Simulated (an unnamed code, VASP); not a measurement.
## GaAs: VASP beside the unnamed code

One calculation is typed for both programs; each brings its own data sets. How far apart do they land? The cell is taken from a series of runs on this material, whose earlier steps may have relaxed, scaled, displaced or heated it; both programs get it as it stands.

Method: plane waves, with VASP 6.6.1 beside it; PBE, in the unnamed code.

## (1) The starting structure

It takes space group Imm2 (No. 44, orthorhombic). Conventional cell: a = 4.062 Å, b = 4.104 Å, c = 5.722 Å, α = 90.00°, β = 90.00°, γ = 90.00°. Nearest to Ga lie 4 As at 2.49 to 2.50 Å. Nearest to As lie 4 Ga at 2.49 to 2.50 Å. Farther neighbours are not listed.

Structure file:

```xyz
2
Lattice="0.0146 2.8871 2.8610 2.8871 0.0146 2.8610 2.9017 2.9017 0.0000" Properties=species:S:1:pos:R:3 pbc="T T T"
Ga    2.9017    2.9017    5.7184
As    4.3525    4.3525    4.2951
```

## (2) VASP: zone-centre phonons, PBE

Second derivatives magnify differences that forces hide, and they need a tight electronic threshold.

Lines of VASP's logs that name or quote its potential files are left out.

INCAR reads:

```
SYSTEM = GaAs
PREC = Accurate
ENCUT = 500
EDIFF = 1E-08
NELM = 120
ISMEAR = 0
SIGMA = 0.02
LREAL = .FALSE.
ALGO = Normal
GGA = PE
NBANDS = 15
LORBIT = 11
LWAVE = .FALSE.
LCHARG = .FALSE.
ISIF = 2
IBRION = 8
LASPH = .TRUE.
GGA_COMPAT = .FALSE.
KPAR = 2
```

POSCAR reads:

```
GaAs
1.0
    0.0145814188      2.8870952334      2.8609977329
    2.8870952334      0.0145814188      2.8609977329
    2.9016766522      2.9016766522      0.0000000000
Ga As
1 1
Direct
    0.9993715359      0.9993715359      0.0006284641
    0.7506284641      0.7506284641      0.7493715359
```

KPOINTS reads:

```
Automatic mesh
0
Gamma
12 12 12
0 0 0
```

The projector-augmented-wave data sets are Ga_d and As (PBE family, release 64).

Started as:

```
> mpirun -np 2 vasp_std
```

Numbers of over 12 decimals in the logs are rounded to 6 here.

Log:

```text
[banner, memory and clock lines left out]
running    2 mpi-ranks, on    1 nodes
 distrk:  each k-point on    1 cores,    2 groups
 distr:  one band on    1 cores,    1 groups

 POSCAR found type information on POSCAR GaAs
 POSCAR found :  2 types and       2 ions
 LDA part: xc-table for (Slater+PW92), standard interpolation
 POSCAR, INCAR and KPOINTS ok, starting setup
 FFT: planning ... GRIDC
 FFT: planning ... GRID_SOFT
 FFT: planning ... GRID
 WAVECAR not read
 entering main loop
       N       E                     dE             d eps       ncg     rms          rms(c)
DAV:   1     0.830069541454E+02    0.83007E+02   -0.88630E+03  8487   0.157E+03
DAV:   2    -0.186956426411E+01   -0.84877E+02   -0.81177E+02  9499   0.312E+02
DAV:   3    -0.832116198910E+01   -0.64516E+01   -0.64277E+01 10416   0.690E+01
DAV:   4    -0.842201486477E+01   -0.10085E+00   -0.10083E+00  9891   0.965E+00
DAV:   5    -0.842359691735E+01   -0.15821E-02   -0.15820E-02 10963   0.108E+00    0.274E+00
DAV:   6    -0.829001699031E+01    0.13358E+00   -0.22294E-01 12920   0.795E+00    0.164E+00
DAV:   7    -0.827353514608E+01    0.16482E-01   -0.58555E-02 10719   0.174E+00    0.554E-01
DAV:   8    -0.827441499378E+01   -0.87985E-03   -0.97005E-03 10437   0.116E+00    0.920E-02
DAV:   9    -0.827481770211E+01   -0.40271E-03   -0.95914E-04 10164   0.399E-01    0.536E-02
DAV:  10    -0.827488243208E+01   -0.64730E-04   -0.68327E-05 10929   0.786E-02    0.290E-02
DAV:  11    -0.827493657668E+01   -0.54145E-04   -0.79979E-05  9618   0.674E-02    0.383E-03
DAV:  12    -0.827493695632E+01   -0.37965E-06   -0.12884E-06 10633   0.151E-02    0.155E-03
DAV:  13    -0.827493737308E+01   -0.41675E-06   -0.54001E-07 10213   0.542E-03    0.596E-04
DAV:  14    -0.827493736853E+01    0.45511E-08   -0.10982E-08  8551   0.120E-03
   1 F= -.82749374E+01 E0= -.82749374E+01  d E =-.332941E-07
 Linear response reoptimize wavefunctions to high precision
DAV:   1    -0.827493739976E+01   -0.31234E-07   -0.40158E-09 10045   0.562E-04
DAV:   2    -0.827493739976E+01   -0.27285E-11   -0.11038E-10  7049   0.802E-05
 Linear response DOF=           4
 Linear response progress:
  Degree of freedom:   1/  4
       N       E                     dE             d eps       ncg     rms          rms(c)
RMM:   1    -0.164416769992E+00   -0.16442E+00    0.67909E-02 33035   0.793E+00
RMM:   2    -0.163300927923E+00    0.11158E-02   -0.25395E-02 50426   0.133E+00    0.413E-02
RMM:   3    -0.163455979496E+00   -0.15505E-03   -0.33902E-03 52561   0.403E-01    0.263E-02
RMM:   4    -0.163265083600E+00    0.19090E-03   -0.15685E-03 55805   0.183E-01    0.899E-03
RMM:   5    -0.163260355337E+00    0.47283E-05   -0.60513E-05 54878   0.461E-02    0.412E-03
RMM:   6    -0.163272124300E+00   -0.11769E-04   -0.10229E-05 52675   0.185E-02    0.571E-04
RMM:   7    -0.163270317278E+00    0.18070E-05   -0.43751E-06 54427   0.772E-03    0.337E-04
RMM:   8    -0.163274269104E+00   -0.39518E-05   -0.17004E-06 52144   0.335E-03    0.781E-05
RMM:   9    -0.163274674547E+00   -0.40544E-06   -0.92087E-07 54445   0.145E-03    0.364E-05
RMM:  10    -0.163274982474E+00   -0.30793E-06   -0.55674E-07 54608   0.686E-04    0.217E-05
RMM:  11    -0.163275228190E+00   -0.24572E-06   -0.32230E-07 50582   0.325E-04    0.999E-06
RMM:  12    -0.163275187682E+00    0.40508E-07   -0.19810E-07 54707   0.157E-04    0.264E-06
RMM:  13    -0.163275231684E+00   -0.44003E-07   -0.15211E-07 54554   0.795E-05    0.736E-07
RMM:  14    -0.163275226237E+00    0.54472E-08   -0.72219E-08 53434   0.425E-05    0.888E-07
 first order change of Fermi-energy   0.25386E-04
 force on displaced ion       1 direction 1 :  -8.344   0.101   0.000
 Linear response progress:
  Degree of freedom:   2/  4
       N       E                     dE             d eps       ncg     rms          rms(c)
RMM:   1    -0.164341145974E+00   -0.16434E+00    0.71292E-02 10639   0.793E+00
RMM:   2    -0.163106689158E+00    0.12345E-02   -0.23548E-02 16012   0.132E+00    0.414E-02
RMM:   3    -0.163409616491E+00   -0.30293E-03   -0.36319E-03 16719   0.407E-01    0.260E-02
RMM:   4    -0.163242408327E+00    0.16721E-03   -0.18785E-03 17685   0.183E-01    0.923E-03
RMM:   5    -0.163209748840E+00    0.32659E-04   -0.61047E-05 17539   0.458E-02    0.402E-03
RMM:   6    -0.163220259968E+00   -0.10511E-04   -0.65566E-06 16799   0.182E-02    0.566E-04
RMM:   7    -0.163219550086E+00    0.70988E-06   -0.18769E-06 17289   0.759E-03    0.331E-04
RMM:   8    -0.163222872603E+00   -0.33225E-05   -0.43666E-07 16695   0.330E-03    0.771E-05
RMM:   9    -0.163223687887E+00   -0.81528E-06   -0.14527E-07 17385   0.145E-03    0.319E-05
RMM:  10    -0.163224055387E+00   -0.36750E-06   -0.12845E-07 17578   0.685E-04    0.155E-05
RMM:  11    -0.163224328717E+00   -0.27333E-06   -0.72476E-08 16443   0.322E-04    0.844E-06
RMM:  12    -0.163224176382E+00    0.15233E-06   -0.40606E-08 17515   0.157E-04    0.469E-06
RMM:  13    -0.163224248757E+00   -0.72375E-07   -0.30743E-08 17289   0.769E-05    0.175E-06
RMM:  14    -0.163224274848E+00   -0.26091E-07   -0.13794E-08 17170   0.421E-05    0.615E-07
RMM:  15    -0.163224273818E+00    0.10291E-08   -0.96428E-09 16436   0.236E-05    0.395E-07
 first order change of Fermi-energy  -0.28015E+00
 force on displaced ion       1 direction 3 :  -0.000  -0.000  -8.339
 Linear response progress:
  Degree of freedom:   3/  4
       N       E                     dE             d eps       ncg     rms          rms(c)
RMM:   1    -0.443604947589E-01   -0.44360E-01    0.63329E-02 58522   0.142E+00
RMM:   2    -0.435447760501E-01    0.81572E-03   -0.37392E-03 46493   0.358E-01    0.780E-02
RMM:   3    -0.435525189549E-01   -0.77429E-05   -0.28747E-04 52989   0.114E-01    0.444E-02
RMM:   4    -0.438010088498E-01   -0.24849E-03   -0.51026E-05 52936   0.524E-02    0.427E-03
RMM:   5    -0.438125117497E-01   -0.11503E-04   -0.43361E-06 53640   0.145E-02    0.228E-03
RMM:   6    -0.438009793800E-01    0.11532E-04   -0.81037E-07 50917   0.532E-03    0.482E-04
RMM:   7    -0.438003327293E-01    0.64665E-06   -0.11478E-07 53605   0.190E-03    0.160E-04
RMM:   8    -0.438001304536E-01    0.20228E-06   -0.36596E-08 51788   0.793E-04    0.471E-05
RMM:   9    -0.438000607902E-01    0.69663E-07   -0.16338E-08 52549   0.303E-04    0.760E-06
RMM:  10    -0.437999909191E-01    0.69871E-07   -0.15081E-08 52871   0.111E-04    0.419E-06
RMM:  11    -0.437999962408E-01   -0.53217E-08   -0.14144E-08 51902   0.461E-05    0.148E-06
 first order change of Fermi-energy   0.10585E-03
 force on displaced ion       2 direction 1 :  -8.356   0.115  -0.000
 Linear response progress:
  Degree of freedom:   4/  4
       N       E                     dE             d eps       ncg     rms          rms(c)
RMM:   1    -0.442342630204E-01   -0.44234E-01    0.63464E-02 18352   0.141E+00
RMM:   2    -0.435105729565E-01    0.72369E-03   -0.37518E-03 14994   0.354E-01    0.774E-02
RMM:   3    -0.435085674850E-01    0.20055E-05   -0.28878E-04 16900   0.113E-01    0.441E-02
RMM:   4    -0.437497652866E-01   -0.24120E-03   -0.52174E-05 16906   0.521E-02    0.425E-03
RMM:   5    -0.437619996454E-01   -0.12234E-04   -0.47007E-06 17166   0.144E-02    0.225E-03
RMM:   6    -0.437512657169E-01    0.10734E-04   -0.79200E-07 16329   0.528E-03    0.504E-04
RMM:   7    -0.437501729487E-01    0.10928E-05   -0.72956E-08 17077   0.191E-03    0.148E-04
RMM:   8    -0.437499906458E-01    0.18230E-06   -0.16909E-08 16612   0.788E-04    0.472E-05
RMM:   9    -0.437499125650E-01    0.78081E-07   -0.21568E-09 16857   0.296E-04    0.125E-05
RMM:  10    -0.437498313005E-01    0.81264E-07   -0.11772E-09 16775   0.110E-04    0.413E-06
RMM:  11    -0.437498375083E-01   -0.62078E-08    0.22527E-10 16786   0.464E-05    0.125E-06
 first order change of Fermi-energy   0.28084E+00
 force on displaced ion       2 direction 3 :  -0.000  -0.000  -8.362
 Linear response finished
```

From OUTCAR (step 2):

```text
ion  position               nearest neighbor table
   1  0.999  0.999  0.001-   2 2.49   2 2.49   2 2.50   2 2.50
   2  0.751  0.751  0.749-   1 2.49   1 2.49   1 2.50   1 2.50

  LATTYP: Found a body centered orthorhombic cell.
 ALAT       =     4.0623479947
 B/A-ratio  =     1.0101523751
 C/A-ratio  =     1.4085438946

 Subroutine GETGRP returns: Found  4 space group operations
 (whereof  4 operations were pure point group operations)

The static configuration has the point symmetry C_2v.

 Found    280 irreducible k-points:

   k-points           NKPTS =    280   k-points in BZ     NKDIM =    280   number of bands    NBANDS=     15

   dimension x,y,z NGX =    30 NGY =   30 NGZ =   30
   dimension x,y,z NGXF=    60 NGYF=   60 NGZF=   60

   ENCUT  =  500.0 eV  36.75 Ry    6.06 a.u.   7.41  7.41  7.48*2*pi/ulx,y,z

   NELECT =      18.0000    total number of electrons

 k-points in reciprocal lattice and weights: Automatic mesh
   0.00000000  0.00000000  0.00000000       0.001
   0.08333333 -0.00000000  0.00000000       0.002
   0.16666667 -0.00000000  0.00000000       0.002
   0.25000000 -0.00000000  0.00000000       0.002
   0.33333333  0.00000000  0.00000000       0.002
   0.41666667 -0.00000000  0.00000000       0.002
   0.50000000 -0.00000000  0.00000000       0.001
   0.08333333  0.08333333  0.00000000       0.001
   0.16666667  0.08333333  0.00000000       0.002
[...]
0.25000000  0.25000000  0.50000000       0.001
  -0.25000000  0.25000000  0.50000000       0.001

 average (electrostatic) potential at core
       1 -66.8193       2 -50.7821

  Total       -0.1063141     -0.1063141      0.0444676     -0.1508097      0.0000000      0.0000000
  in kB       -3.5714362     -3.5714362      1.4938123     -5.0661878      0.0000000      0.0000000
  external PRESSURE =      -1.8830201 kB  Pullay stress =       0.0000000 kB

  energy-cutoff  :      500.00
  volume of cell :       47.69
      direct lattice vectors                 reciprocal lattice vectors
     0.014581419  2.887095233  2.860997733    -0.174063567  0.174063567  0.174764207
     2.887095233  0.014581419  2.860997733     0.174063567 -0.174063567  0.174764207
     2.901676652  2.901676652  0.000000000     0.172314169  0.172314169 -0.174764207

 POSITION                                       TOTAL-FORCE (eV/Angst)
 -----------------------------------------------------------------------------------
      2.90168      2.90168      5.71840        -0.000000     -0.000000     -0.001167
      4.35251      4.35251      4.29509         0.000000      0.000000      0.001167
 -----------------------------------------------------------------------------------
    total drift:                               -0.000001     -0.000001     -0.000195

 Eigenvectors and eigenvalues of the dynamical matrix
 ----------------------------------------------------

   1 f  =    7.565481 THz    47.535322 2PiTHz  252.357297 cm-1    31.288303 meV
             X         Y         Z           dx          dy          dz
      2.901677  2.901677  5.718399    -0.508530    0.508530   -0.000000
      4.352515  4.352515  4.295093     0.491322   -0.491322   -0.000000

   2 f  =    7.517178 THz    47.231825 2PiTHz  250.746081 cm-1    31.088538 meV
             X         Y         Z           dx          dy          dz
      2.901677  2.901677  5.718399     0.000000   -0.000000    0.719214
      4.352515  4.352515  4.295093    -0.000000    0.000000   -0.694788

   3 f  =    7.468209 THz    46.924141 2PiTHz  249.112638 cm-1    30.886017 meV
             X         Y         Z           dx          dy          dz
      2.901677  2.901677  5.718399    -0.508939   -0.508939    0.000000
      4.352515  4.352515  4.295093     0.490898    0.490898    0.000000

   4 f/i=    0.000498 THz     0.003129 2PiTHz    0.016614 cm-1     0.002060 meV
             X         Y         Z           dx          dy          dz
      2.901677  2.901677  5.718399     0.490898    0.490898    0.000000
      4.352515  4.352515  4.295093     0.508939    0.508939    0.000000

   5 f/i=    0.005284 THz     0.033200 2PiTHz    0.176252 cm-1     0.021852 meV
             X         Y         Z           dx          dy          dz
      2.901677  2.901677  5.718399     0.000000   -0.000000   -0.694788
      4.352515  4.352515  4.295093     0.000000   -0.000000   -0.719214

   6 f/i=    0.005794 THz     0.036405 2PiTHz    0.193269 cm-1     0.023962 meV
             X         Y         Z           dx          dy          dz
      2.901677  2.901677  5.718399     0.491322   -0.491322    0.000000
      4.352515  4.352515  4.295093     0.508530   -0.508530    0.000000

 ELASTIC MODULI CONTR FROM IONIC RELAXATION (kBar)
 Direction    XX          YY          ZZ          XY          YZ          ZX
 --------------------------------------------------------------------------------
 XX          -0.1443     -0.1443     -0.2125      4.4370      0.0000     -0.0000
 YY          -0.1443     -0.1443     -0.2125      4.4370     -0.0000      0.0000
 ZZ          -0.2125     -0.2125     -0.3132      6.5373      0.0000      0.0000
 XY           4.4370      4.4370      6.5373   -136.4722     -0.0000     -0.0000
 YZ           0.0000     -0.0000      0.0000     -0.0000   -139.2249     11.2689
 ZX          -0.0000      0.0000      0.0000     -0.0000     11.2689   -129.1403
 --------------------------------------------------------------------------------
```

[end of part 1 of 2]

[Lines on the potential files, build, host, timing and source positions are cut from VASP's logs without a mark.]

[Logs are printed without paths, hosts, clocks, repeated set-up lines and the standing remarks that a program may print on its own settings, such as how far it seeks lower states.]

[Hosts, paths, dates, database ids (printed as entryN), source tags and the programs' standing remarks are cut or masked in the printed files.]

[VASP runs that did not converge can be left out without a line of their own.]
